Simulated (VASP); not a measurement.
# ZrSnTe (P4/nmm) in VASP: single point with r2SCAN

Aim: the single point of ZrSnTe with r2SCAN.

All numbers are computed with VASP 6.6.1; they aren't measurements. Logs are shortened: lines on timing, memory, paths and dates and some standing lists are left out, and cuts for length are marked.

**1. The cell of the first run**

The structure is tetragonal, space group P4/nmm (No. 129). Conventional cell: a = 4.009 Å, b = 4.009 Å, c = 8.613 Å, α = 90.00°, β = 90.00°, γ = 90.00°. Zr (site symmetry 4mm) has 5 Te at 3.01 to 3.05 Å and 4 Sn at 3.04 Å and 4 Zr at 4.01 Å within 4.1 Å. Sn (site symmetry -4m2) has 8 Sn at 2.84 to 4.01 Å and 4 Zr at 3.04 Å and 4 Te at 3.84 Å within 4.1 Å. Te (site symmetry 4mm) has 5 Zr at 3.01 to 3.05 Å and 8 Te at 3.50 to 4.01 Å and 4 Sn at 3.84 Å within 4.1 Å.

**2. Single point, r2SCAN (23.08 Å³/atom)**

Input file POSCAR:

```
ZrSnTe
1.0
    4.0094628231      0.0000000000      0.0000000000
    0.0000000000      4.0094628231      0.0000000000
    0.0000000000      0.0000000000      8.6134233089
Zr Sn Te
2 2 2
Direct
    0.5000000000      0.0000000000      0.2645829293
    0.0000000000      0.5000000000      0.7354170707
    0.0000000000      0.0000000000      0.0000000000
    0.5000000000      0.5000000000      0.0000000000
    0.5000000000      0.0000000000      0.6190922562
    0.0000000000      0.5000000000      0.3809077438
```

Input file INCAR.step1:

```
ALGO = Normal
EDIFF = 1E-4
ENCUT = 520
GGA = PE
ISMEAR = 0
LASPH = True
LCHARG = False
LREAL = False
LWAVE = True
NBANDS = 41
NELM = 100
PREC = Accurate
SIGMA = 0.1
```

Input file INCAR.step2:

```
ALGO = Normal
EDIFF = 1E-6
ENCUT = 520
ISIF = 2
ISMEAR = 0
ISTART = 1
LASPH = True
LCHARG = False
LMIXTAU = True
LREAL = False
LWAVE = False
METAGGA = R2SCAN
NBANDS = 41
NELM = 100
PREC = Accurate
SIGMA = 0.1
```

Input file KPOINTS:

```
k-points
0
Gamma
  10 10 4
```

Potentials or basis: VASP PAW PBE potentials, release 64 (Zr_sv, Sn_d, Te).

Run with:

```sh
cat potpaw_PBE.64/Zr_sv/POTCAR potpaw_PBE.64/Sn_d/POTCAR potpaw_PBE.64/Te/POTCAR > POTCAR
cp INCAR.step1 INCAR
mpirun -np 1 vasp_std > vasp.out
cp INCAR.step2 INCAR
mpirun -np 1 vasp_std > vasp.out
```

OUTCAR:

```text
EDIFF = 1E-6
   ENCUT = 520
   ISIF = 2
   ISMEAR = 0
   ISTART = 1
   LASPH = True
   LREAL = False
   METAGGA = R2SCAN
   NELM = 100
   PREC = Accurate

 ion  position               nearest neighbor table
   1  0.500  0.000  0.265-   6 3.01   6 3.01   6 3.01   6 3.01   4 3.04   3 3.04   3 3.04   4 3.04
                             5 3.05
   2  0.000  0.500  0.735-   5 3.01   5 3.01   5 3.01   5 3.01   4 3.04   4 3.04   3 3.04   3 3.04
                             6 3.05
   3  0.000  0.000  0.000-   4 2.84   4 2.84   4 2.84   4 2.84   2 3.04   1 3.04   1 3.04   2 3.04

   4  0.500  0.500  0.000-   3 2.84   3 2.84   3 2.84   3 2.84   2 3.04   2 3.04   1 3.04   1 3.04

   5  0.500  0.000  0.619-   2 3.01   2 3.01   2 3.01   2 3.01   1 3.05   6 3.50   6 3.50   6 3.50
                             6 3.50
   6  0.000  0.500  0.381-   1 3.01   1 3.01   1 3.01   1 3.01   2 3.05   5 3.50   5 3.50   5 3.50
                             5 3.50

  LATTYP: Found a simple tetragonal cell.
 ALAT       =     4.0094628231
 C/A-ratio  =     2.1482736439

  Lattice vectors:

 A1 = (   4.0094628231,   0.0000000000,   0.0000000000)
 A2 = (   0.0000000000,   4.0094628231,   0.0000000000)
 A3 = (   0.0000000000,   0.0000000000,   8.6134233089)

Analysis of symmetry for initial positions (statically):
=====================================================================
 Subroutine PRICEL returns:
 Original cell was already a primitive cell.

 Routine SETGRP: Setting up the symmetry group for a
 simple tetragonal supercell.

 Subroutine GETGRP returns: Found 16 space group operations
 (whereof  8 operations were pure point group operations)
 out of a pool of 16 trial point group operations.

The static configuration has the point symmetry D_2d.
 The point group associated with its full space group is D_4h.

Analysis of symmetry for dynamics (positions and initial velocities):
=====================================================================
 Subroutine PRICEL returns:
 Original cell was already a primitive cell.

 Routine SETGRP: Setting up the symmetry group for a
 simple tetragonal supercell.

 Subroutine GETGRP returns: Found 16 space group operations
 (whereof  8 operations were pure point group operations)
 out of a pool of 16 trial point group operations.

The dynamic configuration has the point symmetry D_2d.
 The point group associated with its full space group is D_4h.

 Subroutine INISYM returns: Found 16 space group operations
 (whereof  8 operations are pure point group operations),
[... 94 lines left out ...]
 SYSTEM =  unknown system
   PREC   = accura    normal or accurate (medium, high low for compatibility)
   ISTART =      1    job   : 0-new  1-cont  2-samecut
   ICHARG =      0    charge: 1-file 2-atom 10-const
   ISPIN  =      1    spin polarized calculation?
   LNONCOLLINEAR =      F non collinear calculations
   LSORBIT =      F    spin-orbit coupling
   LASPH  =      T    aspherical Exc in radial PAW
   ENCUT  =  520.0 eV  38.22 Ry    6.18 a.u.   7.45  7.45 16.02*2*pi/ulx,y,z
   NELM   =    100;   NELMIN=  2; NELMDL=  0     # of ELM steps
   EDIFF  = 0.1E-05   stopping-criterion for ELM
   LREAL  =      F    real-space projection
[... 7 lines left out ...]
   TEBEG  =    0.0;   TEEND  =   0.0 temperature during run
   PSTRESS=    0.0 pullay stress
   NELECT =      64.0000    total number of electrons
   NUPDOWN=      -1.0000    fix difference up-down
   EMIN   =  10.00;   EMAX   =-10.00  energy-range for DOS
   EFERMI =   0.00;   METHOD = LEGACY
   ISMEAR =     0;   SIGMA  =   0.10  broadening in eV -4-tet -1-fermi 0-gaus
   EFERMI_NEDOS =   21; number of points for ismear=-14 and -15
   IALGO  =     38    algorithm
   IMIX   =      4    mixing-type and parameters
     AMIX     =   0.40;   BMIX     =  1.00
     AMIX_MAG =   1.60;   BMIX_MAG =  1.00
  volume/ion in A,a.u.               =      23.08       155.74
  Fermi-wavevector in a.u.,A,eV,Ry     =   1.265762  2.391944 21.798625  1.602154
  Thomas-Fermi vector in A             =   2.398998
   LORBIT       =      0    0 simple, 1 ext, 2 COOP (PROOUT), +10 PAW based schemes
   METAGGA = R2SCAN    functional components
   LHFCALC =     F    Hartree Fock is set to
   AEXX    =    0.0000 exact exchange contribution
   IVDW    =     0    specifies the selected vdW correction
   LEPSILON=     F    determine dielectric tensor
   LRPA    =     F    only Hartree local field effects (RPA)
 non-spin polarized calculation
 Gauss-broadening in eV      SIGMA  =   0.10
  energy-cutoff  :      520.00
  volume of cell :      138.47
 maximum number of plane-waves:      3769
 NGX is ok and might be reduce to    30
   NGX = 15   NGY = 15   NGZ = 33

 number of electron      64.0000033 magnetization

 Free energy of the ion-electron system (eV)
  ---------------------------------------------------
  ext. energy  EPLUGINS =         0.00000000
  ---------------------------------------------------
  free energy    TOTEN  =      -150.36177053 eV

  energy without entropy =     -150.35642555  energy(sigma->0) =     -150.35909804

 E-fermi :  10.4094     XC(G=0): -11.7643

 val. band max:       10.3801795127   @ k =   0.3000   0.1000   0.0000
 cond. band min:      10.4641202548   @ k =   0.4000   0.0000   0.5000
 fundamental gap:      0.0839407421
 Fermi energy:        10.4094220196

 k-point     1 :       0.0000    0.0000    0.0000
  band No.  band energies     occupation
      1     -41.0899      2.00000
      2     -41.0893      2.00000
      3     -18.4636      2.00000
      4     -18.4636      2.00000
      5     -18.4634      2.00000
      6     -18.4634      2.00000
[... 1045 lines left out ...]
     40      13.5600      0.00000
     41      13.9729      0.00000

 [... further k-points ...]
[... 5 lines left out ...]
  --------------------------------------------------------------------------------------
  -------------------------------------------------------------------------------------
  Total        5.4632895      5.4632895      5.4041668      0.0000000      0.0000000      0.0000000
  in kB       63.2144877     63.2144877     62.5303929      0.0000000      0.0000000      0.0000000
  external PRESSURE =      62.9864561 kB  Pullay stress =       0.0000000 kB

 VOLUME and BASIS-vectors are now :
 -----------------------------------------------------------------------------
  energy-cutoff  :      520.00
  volume of cell :      138.47
      direct lattice vectors                 reciprocal lattice vectors
     4.009462823  0.000000000  0.000000000     0.249409969  0.000000000  0.000000000
     0.000000000  4.009462823  0.000000000     0.000000000  0.249409969  0.000000000
     0.000000000  0.000000000  8.613423309     0.000000000  0.000000000  0.116097858

 POSITION                                       TOTAL-FORCE (eV/Angst)
 -----------------------------------------------------------------------------------
      2.00473      0.00000      2.27896        -0.000000      0.000000      0.003200
      0.00000      2.00473      6.33446         0.000000      0.000000     -0.003200
      0.00000      0.00000      0.00000        -0.000000      0.000000      0.000000
      2.00473      2.00473      0.00000         0.000000      0.000000      0.000000
      2.00473      0.00000      5.33250        -0.000000      0.000000     -0.011597
      0.00000      2.00473      3.28092        -0.000000      0.000000      0.011597
 -----------------------------------------------------------------------------------
    total drift:                                0.000000      0.000000      0.000000

  FREE ENERGIE OF THE ION-ELECTRON SYSTEM (eV)
  ---------------------------------------------------
  free  energy   TOTEN  =      -150.3617705315 eV

  energy  without entropy=     -150.3564255549  energy(sigma->0) =     -150.35909804
```

OUTCAR.step1:

```text
EDIFF = 1E-4
   ENCUT = 520
   GGA = PE
   ISMEAR = 0
[... 1302 lines left out ...]
      0.00000      0.00000      0.00000         0.000000      0.000000      0.000000
      2.00473      2.00473      0.00000        -0.000000     -0.000000      0.000000
      2.00473      0.00000      5.33250         0.000000      0.000000     -0.074256
      0.00000      2.00473      3.28092        -0.000000      0.000000      0.074256
 -----------------------------------------------------------------------------------
    total drift:                                0.000000      0.000000      0.000000

  FREE ENERGIE OF THE ION-ELECTRON SYSTEM (eV)
  ---------------------------------------------------
  free  energy   TOTEN  =       -34.9262535084 eV

  energy  without entropy=      -34.9202840217  energy(sigma->0) =      -34.92326877
```

It took 8.7 min on 1 thread of AMD EPYC 9R45 (Zen 5), shared host; peak memory 0.44 GiB.

What came out:

* Free energy: -150.3618 eV
* Pressure: 6.3 GPa
* Largest force: 0.012 eV/Å
* Band gap on the k mesh: zero (bands 32 and 33 overlap by 0.12 eV)

Forces on the atoms (eV/Å):
```
Zr   0.000  0.000  0.003
Zr   0.000  0.000 -0.003
Sn   0.000  0.000  0.000
Sn   0.000  0.000  0.000
Te   0.000  0.000 -0.012
Te   0.000  0.000  0.012
```

Caveat: the cell stands under pressure; the PAW data sets were made with another functional, which shifts forces and pressure a little; spin-orbit coupling is left out, which moves the levels of the heavy elements.

The gap in the log of VASP goes by the Fermi energy; the results here count the filled bands.